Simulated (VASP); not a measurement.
A run of VASP 6.6.1 is set up as follows.

File INCAR:

```
  PREC = Accurate
  ENCUT = 300
  EDIFF = 1E-7
  ISMEAR = 0
  SIGMA = 0.03
  LREAL = F
  LASPH = T
  NELM = 80
  ALGO = Normal
  ISIF = 3
  LWAVE = F
  LCHARG = F
  GGA = PE
  IBRION = 2
  NSW = 90
  EDIFFG = -0.005
  KPAR = 4
```

Contents of KPOINTS:

```
regular mesh
0
Gamma
  4 4 2
```

Contents of POSCAR:

```
AgBiSCl2                                
1.0
    2.0280795645     -7.0163247709      0.0000000000
    2.0280795645      7.0163247709     -0.0000000000
    0.0000000000     -0.0000000000      8.7093949158
  Ag              Bi              S               Cl            
     2     2     2     4
Direct
     0.0000000000000000    0.0000000000000000    0.5000000000000000
     0.0000000000000000    0.0000000000000000    0.0000000000000000
     0.7094931580718254    0.2905068419281746    0.2500000000000000
     0.2905068419281746    0.7094931580718254    0.7500000000000000
     0.0816971106858456    0.9183028893141545    0.2500000000000000
     0.9183028893141545    0.0816971106858456    0.7500000000000000
     0.6588742523557602    0.3411257476442394    0.5624229431688950
     0.3411257476442394    0.6588742523557602    0.0624229431688949
     0.3411257476442394    0.6588742523557602    0.4375770568311050
     0.6588742523557602    0.3411257476442394    0.9375770568311050
```

Potentials or basis: VASP PAW PBE potentials, release 64 (Ag, Bi, S, Cl).

The run is started by

```bash
$ cat potpaw_PBE.64/Ag/POTCAR potpaw_PBE.64/Bi/POTCAR potpaw_PBE.64/S/POTCAR potpaw_PBE.64/Cl/POTCAR > POTCAR
$ mpirun -np 4 vasp_std > vasp.out
```

Q: What does it give for the relaxed volume?

A: 24.86 Å³/atom.

Q: Estimate the space group after relaxing (to 0.05 Å).

A: Cmcm (No. 63).

Step by step:
| step | energy change (eV) | largest force (eV/Å) | pressure (GPa) | volume (Å³) |
| --- | --- | --- | --- | --- |
| 1 | 0.0000 | 0.0078 | 0.08 | 247.86 |
| 2 | -0.0002 | 0.0167 | -0.01 | 248.28 |
| 3 | -0.0002 | 0.0197 | -0.03 | 248.36 |
| 4 | -0.0003 | 0.0143 | -0.01 | 248.40 |
| 5 | -0.0004 | 0.0093 | 0.01 | 248.43 |
| 6 | -0.0004 | 0.0077 | 0.01 | 248.44 |
| 7 | -0.0004 | 0.0042 | 0.00 | 248.55 |

Caveat: the cutoff is under 1.25 times the usual one of these potentials, so pressure, stress and relaxed cells hold a basis-set (Pulay) error.

Time and hardware: the PBE cell relaxation behind this (10 atoms in its input) took 2.4 min of wall time on 4 MPI ranks of Intel Xeon Platinum 8259CL (Skylake/Cascade Lake). The host was shared, so the time is rough.
